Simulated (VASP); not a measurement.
# MnZn3 (Pm-3m) in VASP: single point with PBEsol

Aim: the single point of MnZn3 with PBEsol.

Program: VASP 6.6.1. These are calculated values, not measurements. Logs are shortened: lines on timing, memory, paths and dates and some standing lists are left out, and cuts for length are marked.

**1. The cell of the first run**

It takes space group Pm-3m (No. 221, cubic). The conventional cell has a = 3.799 Å, b = 3.799 Å, c = 3.799 Å, α = 90.00°, β = 90.00°, γ = 90.00°. Mn (site symmetry m-3m) has 12 Zn at 2.69 Å within 3.5 Å. Within 3.5 Å of Zn (site symmetry 4/mmm) lie 4 Mn at 2.69 Å and 8 Zn at 2.69 Å.

**2. Single point, PBEsol, collinear spin, ferromagnetic start (13.70 Å³/atom)**

INCAR

```
  ALGO = Normal
  EDIFF = 1E-6
  ENCUT = 520
  GGA = PS
  ISIF = 2
  ISMEAR = 0
  ISPIN = 2
  LASPH = True
  LCHARG = False
  LMAXMIX = 4
  LORBIT = 11
  LREAL = False
  LWAVE = False
  MAGMOM = 2.74 0 0 0
  NBANDS = 36
  NELM = 150
  PREC = Accurate
  SIGMA = 0.1
```

KPOINTS

```
k-points
0
Gamma
  12 12 12
```

POSCAR

```
MnZn3
1.0
    3.7985917315      0.0000000000      0.0000000000
    0.0000000000      3.7985917315      0.0000000000
    0.0000000000      0.0000000000      3.7985917315
Mn Zn
1 3
Direct
    0.0000000000      0.0000000000      0.0000000000
    0.0000000000      0.5000000000      0.5000000000
    0.5000000000      0.0000000000      0.5000000000
    0.5000000000      0.5000000000      0.0000000000
```

Potentials or basis: VASP PAW PBE potentials, release 64 (Mn_pv, Zn).

On the command line:

```bash
$ cat potpaw_PBE.64/Mn_pv/POTCAR potpaw_PBE.64/Zn/POTCAR > POTCAR
$ mpirun -np 1 vasp_std > vasp.out
```

OUTCAR:

```text
EDIFF = 1E-6
   ENCUT = 520
   GGA = PS
   ISIF = 2
   ISMEAR = 0
   ISPIN = 2
   LASPH = True
   LORBIT = 11
   LREAL = False
   NELM = 150
   PREC = Accurate

 ion  position               nearest neighbor table
   1  0.000  0.000  0.000-   2 2.69   3 2.69   4 2.69   2 2.69   3 2.69   2 2.69   4 2.69   2 2.69
                             3 2.69   4 2.69   3 2.69   4 2.69
   2  0.000  0.500  0.500-   1 2.69   3 2.69   4 2.69   1 2.69   4 2.69   1 2.69   3 2.69   1 2.69
                             3 2.69   4 2.69   4 2.69   3 2.69
   3  0.500  0.000  0.500-   1 2.69   2 2.69   4 2.69   1 2.69   4 2.69   2 2.69   4 2.69   4 2.69
                             1 2.69   2 2.69   1 2.69   2 2.69
   4  0.500  0.500  0.000-   1 2.69   2 2.69   3 2.69   2 2.69   3 2.69   1 2.69   3 2.69   3 2.69
                             1 2.69   2 2.69   2 2.69   1 2.69

  LATTYP: Found a simple cubic cell.
 ALAT       =     3.7985917315

  Lattice vectors:

 A1 = (   3.7985917315,   0.0000000000,   0.0000000000)
 A2 = (   0.0000000000,   3.7985917315,   0.0000000000)
 A3 = (   0.0000000000,   0.0000000000,   3.7985917315)

Analysis of symmetry for initial positions (statically):
=====================================================================
 Subroutine PRICEL returns:
 Original cell was already a primitive cell.

 Routine SETGRP: Setting up the symmetry group for a
 simple cubic supercell.

 Subroutine GETGRP returns: Found 48 space group operations
 (whereof 48 operations were pure point group operations)
 out of a pool of 48 trial point group operations.

The static configuration has the point symmetry O_h .

Analysis of symmetry for dynamics (positions and initial velocities):
=====================================================================
 Subroutine PRICEL returns:
 Original cell was already a primitive cell.

 Routine SETGRP: Setting up the symmetry group for a
 simple cubic supercell.

 Subroutine GETGRP returns: Found 48 space group operations
 (whereof 48 operations were pure point group operations)
 out of a pool of 48 trial point group operations.

The dynamic configuration has the point symmetry O_h .

Analysis of structural, dynamic, and magnetic symmetry:
=====================================================================
 Subroutine PRICEL returns:
 Original cell was already a primitive cell.

 Routine SETGRP: Setting up the symmetry group for a
 simple cubic supercell.

 Subroutine GETGRP returns: Found 48 space group operations
 (whereof 48 operations were pure point group operations)
 out of a pool of 48 trial point group operations.

The overall configuration has the point symmetry O_h .

 Subroutine INISYM returns: Found 48 space group operations
 (whereof 48 operations are pure point group operations),
 and found     1 'primitive' translations

----------------------------------------------------------------------------------------

                                     Primitive cell

  volume of cell :      54.8110

  direct lattice vectors                    reciprocal lattice vectors
     3.798591732  0.000000000  0.000000000     0.263255456  0.000000000  0.000000000
     0.000000000  3.798591732  0.000000000     0.000000000  0.263255456  0.000000000
     0.000000000  0.000000000  3.798591732     0.000000000  0.000000000  0.263255456

  length of vectors
     3.798591732  3.798591732  3.798591732     0.263255456  0.263255456  0.263255456

  position of ions in fractional coordinates (direct lattice)
     0.000000000  0.000000000  0.000000000
     0.000000000  0.500000000  0.500000000
     0.500000000  0.000000000  0.500000000
     0.500000000  0.500000000  0.000000000

  ion indices of the primitive-cell ions
   primitive index   ion index
                 1           1
                 2           2
                 3           3
                 4           4

----------------------------------------------------------------------------------------

 KPOINTS: k-points

Automatic generation of k-mesh.
 Grid dimensions read from file:
 generate k-points for:   12   12   12

 Generating k-lattice:

  Cartesian coordinates                     Fractional coordinates (reciprocal lattice)
     0.021937955  0.000000000  0.000000000     0.083333333  0.000000000  0.000000000
     0.000000000  0.021937955  0.000000000     0.000000000  0.083333333  0.000000000
     0.000000000  0.000000000  0.021937955     0.000000000  0.000000000  0.083333333

  Length of vectors
     0.021937955  0.021937955  0.021937955

  Shift w.r.t. Gamma in fractional coordinates (k-lattice)
     0.000000000  0.000000000  0.000000000

 Subroutine IBZKPT returns following result:
 ===========================================

 Found     84 irreducible k-points:

 Following reciprocal coordinates:
            Coordinates               Weight
  0.000000  0.000000  0.000000      1.000000
  0.083333  0.000000  0.000000      6.000000
  0.166667  0.000000  0.000000      6.000000
  0.250000  0.000000  0.000000      6.000000
  0.333333  0.000000  0.000000      6.000000
  0.416667  0.000000  0.000000      6.000000
[... 16 lines left out ...]
  0.333333  0.333333  0.000000     12.000000
  0.416667  0.333333  0.000000     24.000000
 [... further k-points ...]
   k-points           NKPTS =     84   k-points in BZ     NKDIM =     84   number of bands    NBANDS=     36
   number of dos      NEDOS =    301   number of ions     NIONS =      4
   total plane-waves  NPLWV =  21952
   dimension x,y,z NGX =    28 NGY =   28 NGZ =   28
   dimension x,y,z NGXF=    56 NGYF=   56 NGZF=   56
   ions per type =               1   3
   NGX,Y,Z   is equivalent  to a cutoff of  12.25, 12.25, 12.25 a.u.
   NGXF,Y,Z  is equivalent  to a cutoff of  24.51, 24.51, 24.51 a.u.
 SYSTEM =  unknown system
   PREC   = accura    normal or accurate (medium, high low for compatibility)
   ISTART =      0    job   : 0-new  1-cont  2-samecut
   ICHARG =      2    charge: 1-file 2-atom 10-const
   ISPIN  =      2    spin polarized calculation?
   LNONCOLLINEAR =      F non collinear calculations
   LSORBIT =      F    spin-orbit coupling
   LASPH  =      T    aspherical Exc in radial PAW
   ENCUT  =  520.0 eV  38.22 Ry    6.18 a.u.   7.06  7.06  7.06*2*pi/ulx,y,z
   NELM   =    150;   NELMIN=  2; NELMDL= -5     # of ELM steps
   EDIFF  = 0.1E-05   stopping-criterion for ELM
   LREAL  =      F    real-space projection
   EDIFFG = 0.1E-04   stopping-criterion for IOM
   NSW    =      0    number of steps for IOM
   IBRION =     -1    ionic relax: 0-MD 1-quasi-New 2-CG
   NFREE  =      0    steps in history (QN), initial steepest desc. (CG)
   ISIF   =      2    stress and relaxation
   ISYM   =      2    0-nonsym 1-usesym 2-fastsym
   POTIM  = 0.5000    time-step for ionic-motion
   TEBEG  =    0.0;   TEEND  =   0.0 temperature during run
   PSTRESS=    0.0 pullay stress
   NELECT =      49.0000    total number of electrons
   NUPDOWN=      -1.0000    fix difference up-down
   EMIN   =  10.00;   EMAX   =-10.00  energy-range for DOS
   EFERMI =   0.00;   METHOD = LEGACY
   ISMEAR =     0;   SIGMA  =   0.10  broadening in eV -4-tet -1-fermi 0-gaus
   EFERMI_NEDOS =   21; number of points for ismear=-14 and -15
   IALGO  =     38    algorithm
   IMIX   =      4    mixing-type and parameters
     AMIX     =   0.40;   BMIX     =  1.00
     AMIX_MAG =   1.60;   BMIX_MAG =  1.00
  volume/ion in A,a.u.               =      13.70        92.47
  Fermi-wavevector in a.u.,A,eV,Ry     =   1.577070  2.980230 33.839717  2.487149
  Thomas-Fermi vector in A             =   2.677807
   LORBIT       =     11    0 simple, 1 ext, 2 COOP (PROOUT), +10 PAW based schemes
   GGA     = PS    functional components
   LHFCALC =     F    Hartree Fock is set to
   AEXX    =    0.0000 exact exchange contribution
   IVDW    =     0    specifies the selected vdW correction
   LEPSILON=     F    determine dielectric tensor
   LRPA    =     F    only Hartree local field effects (RPA)
 spin polarized calculation
 Gauss-broadening in eV      SIGMA  =   0.10
  energy-cutoff  :      520.00
  volume of cell :       54.81
 maximum number of plane-waves:      1498
   NGX = 15   NGY = 15   NGZ = 15

 number of electron      49.0000031 magnetization       2.6049247

 Free energy of the ion-electron system (eV)
  ---------------------------------------------------
  ext. energy  EPLUGINS =         0.00000000
  ---------------------------------------------------
  free energy    TOTEN  =       -14.47192707 eV

  energy without entropy =      -14.45990897  energy(sigma->0) =      -14.46591802

 E-fermi :   4.3360     XC(G=0): -12.3637

 val. band max:        4.3298481943   @ k =   0.4167   0.4167   0.3333
 cond. band min:       4.3401817437   @ k =   0.5000   0.3333   0.2500
 fundamental gap:      0.0103335494
 Fermi energy:         4.3360413802

 spin component 1

 k-point     1 :       0.0000    0.0000    0.0000
  band No.  band energies     occupation
      1     -44.5800      1.00000
      2     -44.5800      1.00000
      3     -44.5800      1.00000
      4      -5.7978      1.00000
      5      -3.8258      1.00000
      6      -3.5552      1.00000
[... 925 lines left out ...]
     35      15.5945      0.00000
     36      16.1062      0.00000

 [... further k-points ...]

 spin component 2

 k-point     1 :       0.0000    0.0000    0.0000
  band No.  band energies     occupation
      1     -41.6047      1.00000
      2     -41.6047      1.00000
      3     -41.6047      1.00000
      4      -5.8059      1.00000
      5      -3.8169      1.00000
      6      -3.5696      1.00000
[... 925 lines left out ...]
     35      16.1062      0.00000
     36      16.1439      0.00000

 [... further k-points ...]

------------------------ aborting loop because EDIFF is reached ----------------------------------------

  FORCE on cell =-STRESS in cart. coord.  units (eV):
  Direction    XX          YY          ZZ          XY          YZ          ZX
  --------------------------------------------------------------------------------------
  -------------------------------------------------------------------------------------
  Total       -1.5946270     -1.5946270     -1.5946270      0.0000000      0.0000000      0.0000000
  in kB      -46.6124391    -46.6124391    -46.6124391      0.0000000      0.0000000      0.0000000
  external PRESSURE =     -46.6124391 kB  Pullay stress =       0.0000000 kB

 VOLUME and BASIS-vectors are now :
 -----------------------------------------------------------------------------
  energy-cutoff  :      520.00
  volume of cell :       54.81
      direct lattice vectors                 reciprocal lattice vectors
     3.798591732  0.000000000  0.000000000     0.263255456  0.000000000  0.000000000
     0.000000000  3.798591732  0.000000000     0.000000000  0.263255456  0.000000000
     0.000000000  0.000000000  3.798591732     0.000000000  0.000000000  0.263255456

 POSITION                                       TOTAL-FORCE (eV/Angst)
 -----------------------------------------------------------------------------------
      0.00000      0.00000      0.00000         0.000000      0.000000      0.000000
      0.00000      1.89930      1.89930         0.000000      0.000000      0.000000
      1.89930      0.00000      1.89930         0.000000      0.000000      0.000000
      1.89930      1.89930      0.00000         0.000000      0.000000      0.000000
 -----------------------------------------------------------------------------------
    total drift:                                0.000000      0.000000      0.000000

  FREE ENERGIE OF THE ION-ELECTRON SYSTEM (eV)
  ---------------------------------------------------
  free  energy   TOTEN  =       -14.4719270745 eV

  energy  without entropy=      -14.4599089733  energy(sigma->0) =      -14.46591802

 total charge

# of ion       s       p       d       tot
------------------------------------------
    1        0.271   6.221   5.104  11.596
    2        0.609   0.532   9.722  10.863
    3        0.609   0.532   9.722  10.863
    4        0.609   0.532   9.722  10.863
--------------------------------------------------
tot          2.098   7.818  34.269  44.186

 magnetization (x)

# of ion       s       p       d       tot
------------------------------------------
    1        0.030   0.007   2.820   2.856
    2       -0.034  -0.043   0.004  -0.073
    3       -0.034  -0.043   0.004  -0.073
    4       -0.034  -0.043   0.004  -0.073
--------------------------------------------------
tot         -0.072  -0.123   2.832   2.637
```

It took 8.2 min on 1 thread of Intel Xeon 8259CL, shared host; peak memory 0.35 GiB.

Results:

| Property | Result |
| --- | --- |
| Free energy | -14.4719 eV |
| Pressure | -4.7 GPa |
| Net moment | 2.60 μB per cell |
| Site moments | Mn +2.86; Zn -0.07 μB |
| Valence electrons inside the program's atomic spheres | Mn 11.60; Zn 10.86 |

Caveat: the cell stands under tension; the PAW data sets were made with another functional, which shifts forces and pressure a little.
